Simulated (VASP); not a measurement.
# LaP2Ru2: the relaxed cell at several levels, part 2 of 3

Wanted: equilibrium cells of LaP2Ru2 at many levels, with their cost. The start is a computed cell from the Materials Project.

VASP 6.6.1, plane waves and PAW; the level of theory is named at each step.

Still holding for the runs below: This run has no spin polarisation. Its electron count is odd, so without a moment it is a metal by construction.

So far. Step 2 (Relaxation with LDA): It ends with a largest force of 0.001 eV/Å and a pressure of 0.05 GPa. The conventional cell has a = 3.999 and c = 10.508 Å.

### Step 3. Relaxation with PBEsol

This step: PBEsol; plane waves and PAW (La, P, Ru_pv) (VASP 6.6.1).

PBEsol restores the gradient expansion of exchange and is tuned for the cells of solids.

Contents of INCAR:

```
SYSTEM = LaP2Ru2
PREC = Accurate
ENCUT = 520
EDIFF = 1E-06
NELM = 100
ISMEAR = -1
SIGMA = 0.05
LREAL = .FALSE.
ALGO = Normal
GGA = PS
NBANDS = 30
LASPH = .TRUE.
LORBIT = 11
LWAVE = .FALSE.
LCHARG = .FALSE.
KPAR = 4
IBRION = 2
NSW = 60
ISIF = 3
EDIFFG = -0.01
```

Contents of POSCAR:

```
LaP2Ru2
1.0
   -2.0127148974      2.0127148974      5.4756243684
    2.0127148974     -2.0127148974      5.4756243684
    2.0127148974      2.0127148974     -5.4756243684
La P Ru
1 2 2
Direct
    0.0000000000      0.0000000000      0.0000000000
    0.6450897600      0.6450897600      0.0000000000
    0.3549102400      0.3549102400      0.0000000000
    0.7500000000      0.2500000000      0.5000000000
    0.2500000000      0.7500000000      0.5000000000
```

Contents of KPOINTS:

```
Automatic mesh
0
Gamma
9 9 9
0 0 0
```

The projector-augmented-wave data sets are La, P and Ru_pv (PBE family, release 64).

On the command line:

```bash
> mpirun -np 4 vasp_std
```

Log:

```text
[banner, memory and clock lines left out]
running    4 mpi-ranks, on    1 nodes
 distrk:  each k-point on    1 cores,    4 groups
 distr:  one band on    1 cores,    1 groups

 POSCAR found type information on POSCAR LaP Ru
 POSCAR found :  3 types and       5 ions
 [... a notice as in an earlier step ...]

 LDA part: xc-table for (Slater+PW92), standard interpolation
 POSCAR, INCAR and KPOINTS ok, starting setup
 FFT: planning ... GRIDC
 FFT: planning ... GRID_SOFT
 FFT: planning ... GRID
 WAVECAR not read
 entering main loop
       N       E                     dE             d eps       ncg     rms          rms(c)
DAV:   1     0.479147248191E+03    0.47915E+03   -0.23913E+04  5700   0.227E+03
DAV:   2     0.272480615395E+02   -0.45190E+03   -0.42737E+03  5156   0.467E+02
DAV:   3    -0.373401057224E+02   -0.64588E+02   -0.60553E+02  6280   0.155E+02
DAV:   4    -0.439148072910E+02   -0.65747E+01   -0.61008E+01  8200   0.415E+01
DAV:   5    -0.443622529211E+02   -0.44745E+00   -0.41532E+00  6998   0.896E+00    0.256E+01
DAV:   6    -0.433701339050E+02    0.99212E+00   -0.22010E+01  6416   0.281E+01    0.742E+00
DAV:   7    -0.427072509031E+02    0.66288E+00   -0.69613E+00  6950   0.183E+01    0.720E+00
DAV:   8    -0.426305718990E+02    0.76679E-01   -0.70918E-01  6918   0.554E+00    0.172E+00
DAV:   9    -0.426147120482E+02    0.15860E-01   -0.10527E-01  6772   0.196E+00    0.442E-01
DAV:  10    -0.426158643696E+02   -0.11523E-02   -0.11266E-02  6764   0.736E-01    0.137E-01
DAV:  11    -0.426161345951E+02   -0.27023E-03   -0.15633E-03  8146   0.243E-01    0.846E-02
DAV:  12    -0.426162826682E+02   -0.14807E-03   -0.41297E-04  7346   0.117E-01    0.539E-02
DAV:  13    -0.426163630440E+02   -0.80376E-04   -0.32059E-04  7058   0.839E-02    0.180E-02
DAV:  14    -0.426163796425E+02   -0.16598E-04   -0.95612E-05  8298   0.390E-02    0.123E-02
DAV:  15    -0.426163806253E+02   -0.98284E-06   -0.13550E-05  6644   0.163E-02    0.567E-03
DAV:  16    -0.426163803596E+02    0.26572E-06   -0.12991E-06  4378   0.102E-02
   1 F= -.42616380E+02 E0= -.42604819E+02  d E =-.426164E+02
 curvature:   0.00 expect dE= 0.000E+00 dE for cont linesearch  0.000E+00
 trial: gam= 0.00000 g(F)=  0.242E-02 g(S)=  0.101E+00 ort = 0.000E+00 (trialstep = 0.100E+01)
 search vector abs. value=  0.103E+00
 bond charge predicted
       N       E                     dE             d eps       ncg     rms          rms(c)
DAV:   1    -0.447370404683E+02   -0.21207E+01   -0.41427E+01  5280   0.563E+01    0.160E+01
DAV:   2    -0.431853186319E+02    0.15517E+01   -0.17207E+01  6730   0.339E+01    0.614E+00
DAV:   3    -0.426208568543E+02    0.56446E+00   -0.28072E+00  6882   0.132E+01    0.175E+00
DAV:   4    -0.425886730567E+02    0.32184E-01   -0.38606E-01  6856   0.384E+00    0.965E-01
DAV:   5    -0.425897112212E+02   -0.10382E-02   -0.42701E-02  7042   0.146E+00    0.908E-01
DAV:   6    -0.425896305873E+02    0.80634E-04   -0.13809E-02  7906   0.738E-01    0.190E-01
DAV:   7    -0.425899962709E+02   -0.36568E-03   -0.19221E-03  7574   0.250E-01    0.844E-02
DAV:   8    -0.425900065834E+02   -0.10313E-04   -0.27485E-04  8202   0.102E-01    0.488E-02
DAV:   9    -0.425900420238E+02   -0.35440E-04   -0.17368E-04  6942   0.648E-02    0.187E-02
DAV:  10    -0.425900424952E+02   -0.47131E-06   -0.34397E-05  7848   0.390E-02    0.100E-02
DAV:  11    -0.425900452996E+02   -0.28044E-05   -0.27146E-05  6712   0.327E-02    0.888E-03
DAV:  12    -0.425900448578E+02    0.44177E-06   -0.21158E-06  5132   0.122E-02
   2 F= -.42590045E+02 E0= -.42579581E+02  d E =0.263355E-01
[...]
3 F= -.42637795E+02 E0= -.42626696E+02  d E =-.214146E-01
[...]
4 F= -.42651180E+02 E0= -.42640498E+02  d E =-.133850E-01
[...]
5 F= -.42657695E+02 E0= -.42647556E+02  d E =-.198999E-01
[...]
6 F= -.42661210E+02 E0= -.42651318E+02  d E =-.351480E-02
 trial-energy change:   -0.003515  1 .order   -0.003505   -0.005697   -0.001313
 step:   1.4771(harm=  1.4831)  dis= 0.00105  next Energy=   -42.661403 (dE=-0.371E-02)
 bond charge predicted
       N       E                     dE             d eps       ncg     rms          rms(c)
DAV:   1    -0.426647434522E+02   -0.35338E-02   -0.13206E-01  5462   0.358E+00    0.342E-01
DAV:   2    -0.426624065825E+02    0.23369E-02   -0.18293E-02  7344   0.142E+00    0.233E-01
DAV:   3    -0.426616378805E+02    0.76870E-03   -0.29077E-03  7420   0.406E-01    0.926E-02
DAV:   4    -0.426614049689E+02    0.23291E-03   -0.91333E-04  6532   0.211E-01    0.289E-02
DAV:   5    -0.426614121851E+02   -0.72161E-05   -0.11065E-04  6920   0.762E-02    0.214E-02
DAV:   6    -0.426614130613E+02   -0.87625E-06   -0.43974E-06  5456   0.154E-02
   7 F= -.42661413E+02 E0= -.42651606E+02  d E =-.371821E-02
 curvature:  -1.02 expect dE=-0.329E-04 dE for cont linesearch -0.862E-06
 trial: gam=-0.01849 g(F)=  0.860E-05 g(S)=  0.238E-04 ort = 0.762E-04 (trialstep = 0.121E+01)
 search vector abs. value=  0.319E-04
 reached required accuracy - stopping structural energy minimisation
```

The job ended after 4.9 min (4 MPI ranks of Intel Xeon 6975P-C (Granite Rapids), shared host; peak memory 2.1 GiB; 19 min of CPU time).

OUTCAR, selected parts (step 3):

```text
The static configuration has the point symmetry D_4h.

 Found     75 irreducible k-points:

   NELECT =      49.0000    total number of electrons

 E-fermi :  10.8742

 k-point     1 :       0.0000    0.0000    0.0000
  band No.  band energies     occupation
    ...
     21       9.3835      2.00000
     22       9.9631      2.00000
     23      10.0651      2.00000
     24      10.0651      2.00000
     25      10.4703      1.99938
     26      12.0527      0.00000
     27      12.3949      0.00000
     28      12.3949      0.00000
     29      13.1975      0.00000
     30      13.2134      0.00000

 k-point     2 :       0.1111    0.0000    0.0000
  band No.  band energies     occupation
    ...
     21       9.3968      2.00000
     22       9.9129      2.00000
     23       9.9420      2.00000
     24      10.0657      2.00000
     25      10.4564      1.99953
     26      12.0059      0.00000
     27      12.2404      0.00000
     28      12.3326      0.00000
     29      13.2253      0.00000
     30      13.2310      0.00000

  Total       -0.0267646     -0.0267646     -0.0321043      0.0000000      0.0000000      0.0000000
  in kB       -0.5026731     -0.5026731     -0.6029593      0.0000000      0.0000000      0.0000000
  external PRESSURE =      -0.5361018 kB  Pullay stress =       0.0000000 kB

  energy-cutoff  :      520.00
  volume of cell :       85.31
      direct lattice vectors                 reciprocal lattice vectors
    -2.007417718  2.007417718  5.292377852     0.000000000  0.249076211  0.094475492
     2.007417718 -2.007417718  5.292377852     0.249076211  0.000000000  0.094475492
     2.007417718  2.007417718 -5.292377852     0.249076211  0.249076211  0.000000000

 POSITION                                       TOTAL-FORCE (eV/Angst)
 -----------------------------------------------------------------------------------
      0.00000      0.00000      0.00000         0.000000      0.000000     -0.000000
      0.00000      0.00000      6.78019         0.000000      0.000000      0.009439
      0.00000      0.00000      3.80456        -0.000000     -0.000000     -0.009439
      0.00000      2.00742      2.64619         0.000000      0.000000     -0.000000
      2.00742      0.00000      2.64619         0.000000      0.000000      0.000000
 -----------------------------------------------------------------------------------
    total drift:                                0.000000     -0.000000      0.000000

  FREE ENERGIE OF THE ION-ELECTRON SYSTEM (eV)
  ---------------------------------------------------
  free  energy   TOTEN  =       -42.6614130613 eV

  energy  without entropy=      -42.6417991662  energy(sigma->0) =      -42.65160611

 total charge
# of ion       s       p       d       f       tot
--------------------------------------------------
    1        2.026   5.636   0.732   0.164   8.558
    2        1.018   1.433   0.000   0.000   2.451
    3        1.018   1.433   0.000   0.000   2.451
    4        0.347   6.315   6.237   0.000  12.899
    5        0.347   6.315   6.237   0.000  12.899
--------------------------------------------------
tot          4.756  21.131  13.206   0.164  39.258

[... 8 parts as in an earlier step ...]

[... 5 further parts left out ...]
```

The PAW data sets were made with PBE, which is usual practice but a small mismatch for other functionals.

Step by step:

| step | energy less that of the first step (eV) | largest force (eV/Å) | pressure (GPa) | volume (Å³) |
| --- | --- | --- | --- | --- |
| 1 | 0.0000 | 0.1585 | -3.37 | 88.73 |
| 2 | 0.0263 | 0.7833 | 6.16 | 84.02 |
| 3 | -0.0214 | 0.3994 | 0.18 | 86.80 |
| 4 | -0.0348 | 0.1865 | 0.09 | 86.30 |
| 5 | -0.0413 | 0.1152 | 0.01 | 85.55 |
| 6 | -0.0448 | 0.0345 | -0.04 | 85.36 |
| 7 | -0.0450 | 0.0094 | -0.05 | 85.31 |

| conventional cell, symmetrised | before | after | change |
| --- | --- | --- | --- |
| a (Å) | 4.025 | 4.015 | -0.3 % |
| b (Å) | 4.025 | 4.015 | -0.3 % |
| c (Å) | 10.951 | 10.585 | -3.3 % |
| volume (Å³/atom) | 17.75 | 17.06 | -3.9 % |

The atoms that moved most (Å, as changes of fractional coordinates times the final cell):

| atom | dx | dy | dz | length |
| --- | --- | --- | --- | --- |
| P3 | 0.000 | 0.000 | 0.048 | 0.048 |
| P2 | 0.000 | 0.000 | -0.048 | 0.048 |

The relaxed structure:

```xyz
5
Lattice="-2.0074 2.0074 5.2924 2.0074 -2.0074 5.2924 2.0074 2.0074 -5.2924" Properties=species:S:1:pos:R:3 pbc="T T T"
La    0.0000    0.0000    0.0000
P     0.0000    0.0000    6.7802
P     0.0000    0.0000    3.8046
Ru    0.0000    2.0074    2.6462
Ru    2.0074    0.0000    2.6462
```

This step gave:

| Quantity | Value |
| --- | --- |
| free energy (TOTEN) | -42.66 eV |
| energy at zero smearing | -42.65 eV |
| Fermi energy | 10.87 eV |
| pressure | -0.05361 GPa |
| SCF cycles over all ionic steps | 71 |

It ends at 17.06 Å³/atom, -3.9 % from the start, with -0.05 GPa left. The conventional cell has a = 4.015 and c = 10.585 Å.

### Step 4. Relaxation with r2SCAN

This step: r2SCAN; plane waves and PAW (La, P, Ru_pv) (VASP 6.6.1).

r2SCAN adds the kinetic-energy density, costs more than a GGA and is run with LASPH.

INCAR, as its differences from that of step 3:

```diff
@@ -9,5 +9,5 @@
 ALGO = Normal
-GGA = PS
+METAGGA = R2SCAN
+LASPH = .TRUE.
 NBANDS = 30
-LASPH = .TRUE.
 LORBIT = 11
```

POSCAR is that of step 3.

KPOINTS is that of step 3.

On the command line:

```bash
> mpirun -np 4 vasp_std
```

Log:

```text
[banner, memory and clock lines left out]
running    4 mpi-ranks, on    1 nodes
[...]
[... a notice as in an earlier step ...]

 LDA part: xc-table for (None), standard interpolation
 POSCAR, INCAR and KPOINTS ok, starting setup
[...]
entering main loop
       N       E                     dE             d eps       ncg     rms          rms(c)
DAV:   1     0.433567101517E+03    0.43357E+03   -0.24583E+04  5636   0.232E+03
DAV:   2    -0.428135566016E+02   -0.47638E+03   -0.44935E+03  5164   0.483E+02
DAV:   3    -0.112591886892E+03   -0.69778E+02   -0.65699E+02  6408   0.162E+02
DAV:   4    -0.119348862416E+03   -0.67570E+01   -0.62803E+01  8200   0.436E+01
[...]
DAV:  13    -0.104339723942E+03   -0.10184E-03   -0.15172E-04  7214   0.883E-02    0.124E-02
DAV:  14    -0.104339723547E+03    0.39530E-06   -0.15376E-05  6230   0.249E-02    0.512E-03
DAV:  15    -0.104339722902E+03    0.64532E-06   -0.97820E-07  3660   0.909E-03
   1 F= -.10433972E+03 E0= -.10432832E+03  d E =-.104340E+03
[... from here on, the cycles between the ionic steps are left out ...]
   2 F= -.10433976E+03 E0= -.10432831E+03  d E =-.361480E-04
   3 F= -.10433976E+03 E0= -.10432832E+03  d E =-.388289E-04
   4 F= -.10433981E+03 E0= -.10432834E+03  d E =-.455208E-04
 trial-energy change:   -0.000046  1 .order   -0.000043   -0.000057   -0.000028
 step:   1.0507(harm=  1.0507)  dis= 0.00192  next Energy=  -104.339818 (dE=-0.566E-04)
 reached required accuracy - stopping structural energy minimisation
```

The job ended after 8.4 min (4 MPI ranks; peak memory 2.1 GiB).

OUTCAR, selected parts (step 4):

```text
  Total       -0.0277973     -0.0277973      0.0145328      0.0000000     -0.0000000      0.0000000
  in kB       -0.5013353     -0.5013353      0.2621051      0.0000000     -0.0000000      0.0000000
  external PRESSURE =      -0.2468551 kB  Pullay stress =       0.0000000 kB

 POSITION                                       TOTAL-FORCE (eV/Angst)
 -----------------------------------------------------------------------------------
      0.00000      0.00000      0.00000         0.000000      0.000000     -0.000000
      0.00000      0.00000      7.07282         0.000000      0.000000      0.008241
      2.01299      2.01299     -1.59203        -0.000000     -0.000000     -0.008241
      0.00000      2.01299      2.74039         0.000000      0.000000     -0.000000
      2.01299      0.00000      2.74039         0.000000      0.000000     -0.000000
 -----------------------------------------------------------------------------------
    total drift:                               -0.000000     -0.000000      0.000000

  FREE ENERGIE OF THE ION-ELECTRON SYSTEM (eV)
  ---------------------------------------------------
  free  energy   TOTEN  =      -104.3398072513 eV

  energy  without entropy=     -104.3168648471  energy(sigma->0) =     -104.32833605

[... 2 parts as in an earlier step ...]

[... 2 further parts left out ...]
[key lines of the parts left out:]
E-fermi :  10.5260
```

Little changed from the start: no atom moved by 0.005 Å and no cell edge by 0.1 %.

It ends at 17.77 Å³/atom, +0.1 % from the start, with -0.02 GPa left. The conventional cell has a = 4.026 and c = 10.962 Å.

### Step 5. Relaxation with r2SCAN + rVV10

This step: r2SCAN with rVV10; plane waves and PAW (La, P, Ru_pv) (VASP 6.6.1).

LUSE_VDW switches on a nonlocal correlation term for dispersion.

INCAR, as its differences from that of step 4:

```diff
@@ -10,2 +10,6 @@
 METAGGA = R2SCAN
+LUSE_VDW = .TRUE.
+IVDW_NL = 2
+BPARAM = 11.95
+CPARAM = 0.0093
 LASPH = .TRUE.
```

POSCAR is that of step 4.

KPOINTS is that of step 4.

On the command line:

```bash
> mpirun -np 4 vasp_std
```

Log:

```text
[banner, memory and clock lines left out]
running    4 mpi-ranks, on    1 nodes
[...]
|                                                                             |
|               ----> ADVICE to this user running VASP <----                  |
|                                                                             |
|     You have switched on vdW-DFT.                                           |
|     This routine was written and supplied by Jiri Klimes. We recommend      |
|     that you carefully read and cite the following publications:            |
|       J. Klimes, D.R. Bowler, A. Michelides                                 |
|          J. Phys.: Cond Matt. 22 022201 (2010)                              |
|       J. Klimes, D.R. Bowler, A. Michelides                                 |
|          Phys. Rev. B. 83, 195131 (2011)                                    |
|     and references therein.                                                 |
|                                                                             |

[...]
Total rVV10 correction in eV:      0.8435355    52.3047915
Total rVV10 correction in eV:      0.8435355    52.3047915
DAV:  19    -0.103495118954E+03   -0.34019E-07   -0.12260E-07  3246   0.391E-03
Total rVV10 correction in eV:      0.8435338    52.3047909
Total rVV10 correction in eV:      0.8435338    52.3047909
Total rVV10 correction in eV:      0.8435338    52.3047909
Total rVV10 correction in eV:      0.8435338    52.3047909
Total rVV10 correction in eV:      0.8435334    52.3047910
Total rVV10 correction in eV:      0.8435334    52.3047910
Total rVV10 correction in eV:      0.8435334    52.3047910
Total rVV10 correction in eV:      0.8435334    52.3047910
   1 F= -.10349512E+03 E0= -.10348382E+03  d E =-.103495E+03
[... from here on, the cycles between the ionic steps are left out ...]
   2 F= -.10349204E+03 E0= -.10348102E+03  d E =0.308179E-02
   3 F= -.10349681E+03 E0= -.10348562E+03  d E =-.169354E-02
   4 F= -.10349752E+03 E0= -.10348644E+03  d E =-.704958E-03
   5 F= -.10349787E+03 E0= -.10348696E+03  d E =-.106081E-02
   6 F= -.10349800E+03 E0= -.10348715E+03  d E =-.128002E-03
 trial-energy change:   -0.000128  1 .order   -0.000128   -0.000221   -0.000036
 step:   1.3264(harm=  1.3264)  dis= 0.00018  next Energy=  -103.498005 (dE=-0.132E-03)
 reached required accuracy - stopping structural energy minimisation
```

Wall time 28 min (4 MPI ranks); peak memory 3.6 GiB; 1.7 h of CPU time.

OUTCAR, selected parts (step 5):

```text
  Total       -0.0062045     -0.0062045     -0.0292771      0.0000000     -0.0000000      0.0000000
  in kB       -0.1130912     -0.1130912     -0.5336440      0.0000000     -0.0000000      0.0000000
  external PRESSURE =      -0.2532755 kB  Pullay stress =       0.0000000 kB

 POSITION                                       TOTAL-FORCE (eV/Angst)
 -----------------------------------------------------------------------------------
      0.00000      0.00000      0.00000         0.000000      0.000000     -0.000000
      0.00000      0.00000      7.00616        -0.000000     -0.000000      0.002946
      2.01027      2.01027     -1.56841        -0.000000     -0.000000     -0.002946
      0.00000      2.01027      2.71888         0.000000      0.000000     -0.000000
      2.01027      0.00000      2.71888         0.000000      0.000000     -0.000000
 -----------------------------------------------------------------------------------
    total drift:                                0.000000      0.000000      0.000000

  FREE ENERGIE OF THE ION-ELECTRON SYSTEM (eV)
  ---------------------------------------------------
  free  energy   TOTEN  =      -103.4980012981 eV

  energy  without entropy=     -103.4763056468  energy(sigma->0) =     -103.48715347

[... 2 parts as in an earlier step ...]

[... 2 further parts left out ...]
[key lines of the parts left out:]
E-fermi :  10.6436
```

(Part 2 of 3 ends here.)

[Lines on the potential files, build, host, timing and source positions are cut from VASP's logs without a mark.]

[Logs are printed without paths, hosts, clocks, repeated set-up lines and the standing remarks that a program may print on its own settings, such as how far it seeks lower states.]

[Hosts, paths, dates, database ids (printed as entryN), source tags and the programs' standing remarks are cut or masked in the printed files.]

[A measured line is paired with the nearest computed mode of its activity, which favours agreement.]

[In band tables of VASP the shares of atoms and orbitals are scaled to a sum of 1 inside the atoms' spheres.]
